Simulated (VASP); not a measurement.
# YbP: magnetic orders, part 2 of 3

Wanted: the lowest of several collinear orders of YbP. The start is a cell from a database of measured crystal structures.

VASP 6.6.1, plane waves and PAW; the level of theory is named at each step.

Still holding for the runs below: DFT+U on an f shell has many metastable occupations, and no search among them was made.

So far. Step 2 (Magnetic order, 2 atoms, start order ferro): The largest moment at the end is 0.00 μB, and the moments of the cell sum to 0.00 μB.

## Step 3: Magnetic order, 4 atoms, start order antiferro q=(0,1/2,1/2)

This step: PBE, DFT+U (Yb f 6 eV), spin-polarised, from moments of both signs; plane waves and PAW (Yb, P) (VASP 6.6.1).

System of this step: YbP. The structure is cubic, space group Fm-3m (No. 225). Conventional cell: a = 5.551 Å, b = 5.551 Å, c = 5.551 Å, α = 90.00°, β = 90.00°, γ = 90.00°. Nearest to Yb lie 6 P at 2.78 Å. Nearest to P lie 6 Yb at 2.78 Å. Farther neighbours are not listed.

INCAR

```
SYSTEM = YbP
PREC = Accurate
ENCUT = 420
EDIFF = 1E-06
NELM = 150
ISMEAR = -1
SIGMA = 0.1
LREAL = .FALSE.
ALGO = Normal
GGA = PE
NBANDS = 40
ISPIN = 2
MAGMOM = 1 -1 0 0
LDAU = .TRUE.
LDAUTYPE = 2
LDAUL = 3 -1
LDAUU = 6 0
LDAUJ = 0 0
LDAUPRINT = 1
LASPH = .TRUE.
LMAXMIX = 6
AMIX = 0.2
BMIX = 1E-04
AMIX_MAG = 0.8
BMIX_MAG = 1E-04
LORBIT = 11
LWAVE = .FALSE.
LCHARG = .TRUE.
KPAR = 4
```

POSCAR

```
YbP
1.0
    0.0000000000      2.7757500000      2.7757500000
    5.5515000000      0.0000000000      5.5515000000
    5.5515000000      2.7757500000      2.7757500000
Yb P
2 2
Direct
    0.5000000000      0.0000000000      0.5000000000
    0.5000000000      0.5000000000      0.5000000000
    0.0000000000      0.0000000000      0.0000000000
    0.0000000000      0.5000000000      0.0000000000
```

KPOINTS

```
Automatic mesh
0
Gamma
14 7 14
0 0 0
```

PAW data sets: Yb and P (PBE family, release 64).

Command:

```bash
> mpirun -np 4 vasp_std
```

What it wrote:

```text
[banner, memory and clock lines left out]
running    4 mpi-ranks, on    1 nodes
 distrk:  each k-point on    1 cores,    4 groups
 distr:  one band on    1 cores,    1 groups

 POSCAR found type information on POSCAR YbP
 POSCAR found :  2 types and       4 ions
 LDA part: xc-table for (Slater+PW92), standard interpolation
 POSCAR, INCAR and KPOINTS ok, starting setup
 FFT: planning ... GRIDC
 FFT: planning ... GRID_SOFT
 FFT: planning ... GRID
 WAVECAR not read
 entering main loop
       N       E                     dE             d eps       ncg     rms          rms(c)
DAV:   1     0.402245540306E+03    0.40225E+03   -0.16867E+04 36272   0.778E+03
DAV:   2     0.630389969071E+02   -0.33921E+03   -0.31931E+03 34720   0.108E+03
DAV:   3    -0.324174359790E+01   -0.66281E+02   -0.64309E+02 29624   0.207E+02
DAV:   4    -0.161995027107E+02   -0.12958E+02   -0.12784E+02 41624   0.862E+01
DAV:   5    -0.194555596342E+02   -0.32561E+01   -0.32444E+01 44840   0.349E+01    0.594E+01
DAV:   6    -0.198124274937E+02   -0.35687E+00   -0.45827E+00 45488   0.302E+01    0.352E+01
DAV:   7    -0.198682894970E+02   -0.55862E-01   -0.11512E+00 45256   0.347E+01    0.277E+01
DAV:   8    -0.199051597995E+02   -0.36870E-01   -0.47447E-01 42488   0.306E+01    0.190E+01
DAV:   9    -0.202136275511E+02   -0.30847E+00   -0.16343E+00 31856   0.773E+01    0.123E+01
DAV:  10    -0.198818939506E+02    0.33173E+00   -0.77612E-01 35256   0.492E+01    0.407E+00
DAV:  11    -0.198995671478E+02   -0.17673E-01   -0.29747E-01 41920   0.174E+01    0.456E+00
DAV:  12    -0.199070673961E+02   -0.75002E-02   -0.86352E-02 45480   0.473E+00    0.546E+00
DAV:  13    -0.199065596993E+02    0.50770E-03   -0.17609E-02 46064   0.573E+00    0.375E+00
DAV:  14    -0.199056421424E+02    0.91756E-03   -0.14508E-02 44952   0.729E+00    0.238E+00
DAV:  15    -0.199075668584E+02   -0.19247E-02   -0.17732E-02 43624   0.274E+00    0.250E+00
DAV:  16    -0.199076212785E+02   -0.54420E-04   -0.13188E-03 44864   0.256E+00    0.289E+00
DAV:  17    -0.199078171164E+02   -0.19584E-03   -0.11533E-03 41776   0.168E+00    0.295E+00
DAV:  18    -0.199078274419E+02   -0.10326E-04   -0.24417E-03 46024   0.260E+00    0.189E+00
DAV:  19    -0.199077148938E+02    0.11255E-03   -0.48206E-04 45592   0.172E+00    0.832E-01
DAV:  20    -0.199077627002E+02   -0.47806E-04   -0.78582E-04 44472   0.317E-01    0.358E-01
DAV:  21    -0.199077871824E+02   -0.24482E-04   -0.21587E-04 40088   0.283E-01    0.183E-01
DAV:  22    -0.199077967939E+02   -0.96115E-05   -0.25162E-05 24976   0.369E-01    0.150E-01
DAV:  23    -0.199078106253E+02   -0.13831E-04   -0.10169E-04 32704   0.878E-01    0.133E-01
DAV:  24    -0.199078121974E+02   -0.15721E-05   -0.17358E-05 19248   0.377E-01    0.642E-02
DAV:  25    -0.199078147023E+02   -0.25049E-05   -0.24427E-05 35288   0.924E-02    0.476E-02
DAV:  26    -0.199078150757E+02   -0.37343E-06   -0.55314E-06 21720   0.619E-02
   1 F= -.19907815E+02 E0= -.19837788E+02  d E =-.140054E+00  mag=     0.0000
```

Run time: 10 min. Hardware: 4 MPI ranks of Intel Xeon Platinum 8259CL at 2.50GHz (Skylake/Cascade Lake), shared host; peak memory 2.8 GiB; 41 min of CPU time.

Parts of OUTCAR (step 3):

```text
  LATTYP: Found a simple tetragonal cell.
 ALAT       =     3.9255032958
 C/A-ratio  =     1.4142135624

 Subroutine GETGRP returns: Found 16 space group operations
 (whereof 16 operations were pure point group operations)

The static configuration has the point symmetry D_4h.

 Found    144 irreducible k-points:

   k-points           NKPTS =    144   k-points in BZ     NKDIM =    144   number of bands    NBANDS=     40

   dimension x,y,z NGX =    28 NGY =   54 NGZ =   48
   dimension x,y,z NGXF=    56 NGYF=  108 NGZF=   96

   ENCUT  =  420.0 eV  30.87 Ry    5.56 a.u.   6.56 13.12 11.36*2*pi/ulx,y,z

   NELECT =      58.0000    total number of electrons

atom =   1  type =  1  l = 3

 onsite density matrix

spin component  1

  0.9673  0.0000 -0.0125 -0.0000  0.0000  0.0000 -0.0000
  0.0000  0.9906  0.0000  0.0000  0.0000  0.0000 -0.0000
 -0.0125  0.0000  0.9737  0.0000 -0.0000 -0.0000 -0.0000
 -0.0000  0.0000  0.0000  0.9576  0.0000 -0.0000 -0.0000
  0.0000  0.0000 -0.0000  0.0000  0.9738  0.0000  0.0125
  0.0000  0.0000 -0.0000 -0.0000  0.0000  0.9834  0.0000
 -0.0000 -0.0000 -0.0000 -0.0000  0.0125  0.0000  0.9673

spin component  2

  0.9672  0.0000 -0.0126 -0.0000  0.0000  0.0000 -0.0000
  0.0000  0.9906  0.0000  0.0000  0.0000  0.0000 -0.0000
 -0.0126  0.0000  0.9737  0.0000 -0.0000 -0.0000  0.0000
 -0.0000  0.0000  0.0000  0.9574  0.0000  0.0000 -0.0000
  0.0000  0.0000 -0.0000  0.0000  0.9736  0.0000  0.0126
  0.0000  0.0000 -0.0000  0.0000  0.0000  0.9834  0.0000
 -0.0000 -0.0000  0.0000 -0.0000  0.0126  0.0000  0.9671

 occupancies and eigenvectors

  o =  0.9574  v =  0.0000  0.0000  0.0000  0.0000  0.0000  0.0000  0.0000  0.0000 -0.0000  0.0000  0.0000  0.6124  0.0000 -0.7906      0.0000  0.0000  0.0000  0.0000  0.0000  0.0000  0.0000  0.0000  0.0000  0.0000  0.0000  0.0000  0.0000  0.0000
  o =  0.9574  v =  0.0000  0.0000  0.0000  0.0000  0.0000  0.0000  0.0000  0.0000  0.0000  0.0000 -1.0000  0.0000  0.0000 -0.0000      0.0000  0.0000  0.0000  0.0000  0.0000  0.0000  0.0000  0.0000  0.0000  0.0000  0.0000  0.0000  0.0000  0.0000
  o =  0.9574  v =  0.0000  0.0000  0.0000  0.0000  0.0000  0.0000  0.0000 -0.7906  0.0000 -0.6123 -0.0000  0.0000  0.0000 -0.0000      0.0000  0.0000  0.0000  0.0000  0.0000  0.0000  0.0000  0.0000  0.0000  0.0000  0.0000  0.0000  0.0000  0.0000
  o =  0.9576  v =  0.7904 -0.0000  0.6124 -0.0124  0.0000 -0.0000 -0.0000  0.0000  0.0000  0.0000  0.0000  0.0000  0.0000  0.0000      0.0000  0.0000  0.0000  0.0000  0.0000  0.0000  0.0000  0.0000  0.0000  0.0000  0.0000  0.0000  0.0000  0.0000
  o =  0.9576  v = -0.0098 -0.0000 -0.0076 -0.9999  0.0000 -0.0002 -0.0000  0.0000  0.0000  0.0000  0.0000  0.0000  0.0000  0.0000      0.0000  0.0000  0.0000  0.0000  0.0000  0.0000  0.0000  0.0000  0.0000  0.0000  0.0000  0.0000  0.0000  0.0000
  o =  0.9576  v =  0.0000 -0.0000  0.0000  0.0000  0.6124  0.0000 -0.7906  0.0000  0.0000  0.0000  0.0000  0.0000  0.0000  0.0000      0.0000  0.0000  0.0000  0.0000  0.0000  0.0000  0.0000  0.0000  0.0000  0.0000  0.0000  0.0000  0.0000  0.0000
  o =  0.9834  v =  0.0000  0.0000  0.0000  0.0000  0.0000  0.0000  0.0000  0.0000 -0.0000  0.0000  0.0000  0.7906  0.0000  0.6124      0.0000  0.0000  0.0000  0.0000  0.0000  0.0000  0.0000  0.0000  0.0000  0.0000  0.0000  0.0000  0.0000  0.0000
  o =  0.9834  v =  0.0000  0.0000  0.0000  0.0000  0.0000  0.0000  0.0000 -0.6123 -0.0000  0.7906  0.0000 -0.0000 -0.0000  0.0000      0.0000  0.0000  0.0000  0.0000  0.0000  0.0000  0.0000  0.0000  0.0000  0.0000  0.0000  0.0000  0.0000  0.0000
  o =  0.9834  v =  0.0000  0.0000  0.0000  0.0000  0.0000  0.0000  0.0000  0.0000 -0.0000  0.0000  0.0000 -0.0000  1.0000 -0.0000      0.0000  0.0000  0.0000  0.0000  0.0000  0.0000  0.0000  0.0000  0.0000  0.0000  0.0000  0.0000  0.0000  0.0000
  o =  0.9834  v = -0.0000  0.0000  0.0000 -0.0000  0.7906  0.0000  0.6124  0.0000  0.0000  0.0000  0.0000  0.0000  0.0000  0.0000      0.0000  0.0000  0.0000  0.0000  0.0000  0.0000  0.0000  0.0000  0.0000  0.0000  0.0000  0.0000  0.0000  0.0000
  o =  0.9834  v = -0.6124 -0.0000  0.7904 -0.0000 -0.0000  0.0171 -0.0000  0.0000  0.0000  0.0000  0.0000  0.0000  0.0000  0.0000      0.0000  0.0000  0.0000  0.0000  0.0000  0.0000  0.0000  0.0000  0.0000  0.0000  0.0000  0.0000  0.0000  0.0000
  o =  0.9834  v =  0.0105 -0.0000 -0.0136 -0.0002 -0.0000  0.9999 -0.0000  0.0000  0.0000  0.0000  0.0000  0.0000  0.0000  0.0000      0.0000  0.0000  0.0000  0.0000  0.0000  0.0000  0.0000  0.0000  0.0000  0.0000  0.0000  0.0000  0.0000  0.0000
  o =  0.9906  v =  0.0000  0.0000  0.0000  0.0000  0.0000  0.0000  0.0000  0.0000 -1.0000 -0.0000 -0.0000 -0.0000 -0.0000 -0.0000      0.0000  0.0000  0.0000  0.0000  0.0000  0.0000  0.0000  0.0000  0.0000  0.0000  0.0000  0.0000  0.0000  0.0000
  o =  0.9906  v =  0.0000 -1.0000 -0.0000  0.0000 -0.0000 -0.0000  0.0000  0.0000  0.0000  0.0000  0.0000  0.0000  0.0000  0.0000      0.0000  0.0000  0.0000  0.0000  0.0000  0.0000  0.0000  0.0000  0.0000  0.0000  0.0000  0.0000  0.0000  0.0000

atom =   2  type =  1  l = 3

 onsite density matrix

spin component  1

  0.9672  0.0000 -0.0126 -0.0000  0.0000  0.0000  0.0000
  0.0000  0.9906  0.0000  0.0000  0.0000 -0.0000 -0.0000
 -0.0126  0.0000  0.9737  0.0000  0.0000 -0.0000  0.0000
 -0.0000  0.0000  0.0000  0.9574  0.0000  0.0000 -0.0000
[...]
o =  0.9576  v =  0.0000  0.0000  0.0000  0.0000  0.0000  0.0000  0.0000  0.0000  0.0000  0.0000 -0.0000 -0.6124  0.0000  0.7906      0.0000  0.0000  0.0000  0.0000  0.0000  0.0000  0.0000  0.0000  0.0000  0.0000  0.0000  0.0000  0.0000  0.0000
  o =  0.9834  v =  0.0000  0.0000  0.0000  0.0000  0.7906  0.0000  0.6124  0.0000  0.0000  0.0000  0.0000  0.0000  0.0000  0.0000      0.0000  0.0000  0.0000  0.0000  0.0000  0.0000  0.0000  0.0000  0.0000  0.0000  0.0000  0.0000  0.0000  0.0000
  o =  0.9834  v = -0.6123 -0.0000  0.7906  0.0000 -0.0000 -0.0000 -0.0000  0.0000  0.0000  0.0000  0.0000  0.0000  0.0000  0.0000      0.0000  0.0000  0.0000  0.0000  0.0000  0.0000  0.0000  0.0000  0.0000  0.0000  0.0000  0.0000  0.0000  0.0000
  o =  0.9834  v =  0.0000 -0.0000 -0.0000 -0.0000  0.0000 -1.0000  0.0000  0.0000  0.0000  0.0000  0.0000  0.0000  0.0000  0.0000      0.0000  0.0000  0.0000  0.0000  0.0000  0.0000  0.0000  0.0000  0.0000  0.0000  0.0000  0.0000  0.0000  0.0000
  o =  0.9834  v =  0.0000  0.0000  0.0000  0.0000  0.0000  0.0000  0.0000  0.0000 -0.0000  0.0000  0.0000  0.7906 -0.0000  0.6124      0.0000  0.0000  0.0000  0.0000  0.0000  0.0000  0.0000  0.0000  0.0000  0.0000  0.0000  0.0000  0.0000  0.0000
  o =  0.9834  v =  0.0000  0.0000  0.0000  0.0000  0.0000  0.0000  0.0000  0.0000 -0.0000  0.0000 -0.0002  0.0000  1.0000  0.0000      0.0000  0.0000  0.0000  0.0000  0.0000  0.0000  0.0000  0.0000  0.0000  0.0000  0.0000  0.0000  0.0000  0.0000
  o =  0.9834  v =  0.0000  0.0000  0.0000  0.0000  0.0000  0.0000  0.0000 -0.6125 -0.0000  0.7905  0.0000 -0.0000 -0.0000 -0.0000      0.0000  0.0000  0.0000  0.0000  0.0000  0.0000  0.0000  0.0000  0.0000  0.0000  0.0000  0.0000  0.0000  0.0000
  o =  0.9906  v =  0.0000  1.0000  0.0000 -0.0000 -0.0000 -0.0000 -0.0000  0.0000  0.0000  0.0000  0.0000  0.0000  0.0000  0.0000      0.0000  0.0000  0.0000  0.0000  0.0000  0.0000  0.0000  0.0000  0.0000  0.0000  0.0000  0.0000  0.0000  0.0000
  o =  0.9906  v =  0.0000  0.0000  0.0000  0.0000  0.0000  0.0000  0.0000  0.0000  1.0000  0.0000  0.0000  0.0000  0.0000  0.0000      0.0000  0.0000  0.0000  0.0000  0.0000  0.0000  0.0000  0.0000  0.0000  0.0000  0.0000  0.0000  0.0000  0.0000

 E-fermi :   2.9687

 spin component 1
 k-point     1 :       0.0000    0.0000    0.0000
  band No.  band energies     occupation
    ...
     21       2.1095      0.99981
     22       2.1095      0.99981
     23       2.1409      0.99975
     24       2.1409      0.99975
     25       2.1827      0.99961
     26       3.4236      0.01046
     27       3.4236      0.01046
     28       3.9642      0.00005
     29       4.5016      0.00000
     30       4.5016      0.00000
    ...

 k-point     2 :       0.0714    0.0000    0.0000
  band No.  band energies     occupation
    ...
     21       2.1049      0.99982
     22       2.1097      0.99981
     23       2.1398      0.99975
     24       2.1410      0.99975
     25       2.1825      0.99961
     26       3.0291      0.35329
     27       3.3508      0.02143
     28       4.0736      0.00002
     29       4.2639      0.00000
     30       4.2639      0.00000
    ...

 k-point     3 :       0.1429    0.0000    0.0000
  band No.  band energies     occupation
    ...
     22       2.1101      0.99981
     23       2.1357      0.99976
     24       2.1416      0.99974
     25       2.1826      0.99961
     26       2.5715      0.98151
     27       3.1584      0.13037
     28       3.2826      0.04152
     29       3.7761      0.00031
     30       3.7761      0.00031
     31       5.0063      0.00000
    ...

 k-point     4 :       0.2143    0.0000    0.0000
  band No.  band energies     occupation
    ...
     24       2.1431      0.99974
     25       2.1840      0.99961
     26       2.3293      0.99833
     27       2.6570      0.95758
     28       2.9039      0.65648
     29       3.2730      0.04548
     30       3.2730      0.04548
     31       5.7513      0.00000
     32       6.7999      0.00000
     33       7.2792      0.00000
    ...

  Total        2.5632207      2.5649546      2.5649546      0.0000000      0.0000000      0.0000000
  in kB       48.0060024     48.0384772     48.0384772      0.0000000      0.0000000      0.0000000
  external PRESSURE =      48.0276522 kB  Pullay stress =       0.0000000 kB

  energy-cutoff  :      420.00
  volume of cell :       85.55
      direct lattice vectors                 reciprocal lattice vectors
     0.000000000  2.775750000  2.775750000    -0.180131496  0.180131496  0.180131496
     5.551500000  0.000000000  5.551500000     0.000000000 -0.180131496  0.180131496
     5.551500000  2.775750000  2.775750000     0.180131496  0.180131496 -0.180131496

 POSITION                                       TOTAL-FORCE (eV/Angst)
 -----------------------------------------------------------------------------------
      2.77575      2.77575      2.77575        -0.000000     -0.000000     -0.000000
      5.55150      2.77575      5.55150         0.000000      0.000000      0.000000
      0.00000      0.00000      0.00000         0.000000     -0.000000     -0.000000
      2.77575      0.00000      2.77575         0.000000     -0.000000     -0.000000
 -----------------------------------------------------------------------------------
    total drift:                                0.000000      0.000000      0.000000

  FREE ENERGIE OF THE ION-ELECTRON SYSTEM (eV)
  ---------------------------------------------------
  free  energy   TOTEN  =       -19.9078150757 eV

  energy  without entropy=      -19.7677609168  energy(sigma->0) =      -19.83778800

 total charge
# of ion       s       p       d       f       tot
--------------------------------------------------
    1        2.134   6.088   0.471  13.616  22.309
    2        2.134   6.088   0.471  13.616  22.309
    3        1.051   1.510   0.000   0.000   2.561
    4        1.051   1.510   0.000   0.000   2.561
--------------------------------------------------
tot          6.370  15.197   0.941  27.233  49.741

 magnetization (x)
# of ion       s       p       d       f       tot
--------------------------------------------------
    1        0.000  -0.000   0.000   0.001   0.001
    2       -0.000   0.000  -0.000  -0.001  -0.001
    3       -0.000  -0.000   0.000   0.000  -0.000
    4        0.000   0.000   0.000   0.000   0.000
--------------------------------------------------
tot          0.000   0.000   0.000   0.000   0.000

[... 6 further parts left out ...]
```

This step gave:

```
electronic cycles       : 26
electrons               : 58
free energy (TOTEN)     : -19.91 eV
energy at zero smearing : -19.84 eV
```

Spin moment in the PAW sphere by atom:

| atom | spin moment in the PAW sphere (μB) |
| --- | --- |
| Yb1 | 0.0010 |
| Yb2 | -0.0010 |
| P3 | 0.0000 |
| P4 | 0.0000 |

Valence density in the ac plane of the conventional cell at fractional y = 0.000, with atoms of Yb and P within 0.2 Å of it. It is the smooth field of the valence electrons, not physical close to the nuclei.

Values in e/Å³, 14 rows by 15 columns, each cell a mean:
```
 0  1  1  0  0  2 10 18 14  5  1  0  0  1  0
 1  1  0  0  0  1  3  6  4  1  0  0  0  1  1
 0  0  0  0  0  0  0  1  0  0  0  0  0  0  0
 0  0  0  0  0  0  0  0  0  0  0  0  0  0  0
 2  1  0  0  0  0  0  1  1  0  0  0  0  0  1
10  5  1  0  0  0  1  1  1  1  0  0  0  3  9
21 11  2  0  0  1  1  0  0  1  0  0  1  6 18
17  9  2  0  0  1  1  0  0  1  0  0  1  5 15
 6  3  1  0  0  0  1  1  1  1  0  0  0  1  5
 1  0  0  0  0  0  0  0  0  0  0  0  0  0  0
 0  0  0  0  0  0  0  0  0  0  0  0  0  0  0
 1  0  0  0  0  0  1  2  1  0  0  0  0  0  1
 1  1  0  0  0  1  5 11  8  3  0  0  0  1  1
 0  1  1  0  0  3 12 21 17  6  1  0  0  1  0
```
Columns run along a (5.6 Å), rows up along c (5.6 Å), edges of the conventional cell, whose origin can differ from the input's. Atoms in or near the plane, at fractional coordinates: Yb at (0.50, 0.00), Yb at (0.00, 0.50), P at (0.00, 0.00), P at (0.50, 0.50).

The largest moment at the end is 0.00 μB, and the moments of the cell sum to 0.00 μB.

(Part 2 of 3 ends here.)

[Lines on the potential files, build, host, timing and source positions are cut from VASP's logs without a mark.]

[Logs are printed without paths, hosts, clocks, repeated set-up lines and the standing remarks that a program may print on its own settings, such as how far it seeks lower states.]

[Hosts, paths, dates, database ids (printed as entryN), source tags and the programs' standing remarks are cut or masked in the printed files.]

[Runs that stopped without an error message from VASP are left out.]

[In band tables of VASP the shares of atoms and orbitals are scaled to a sum of 1 inside the atoms' spheres.]
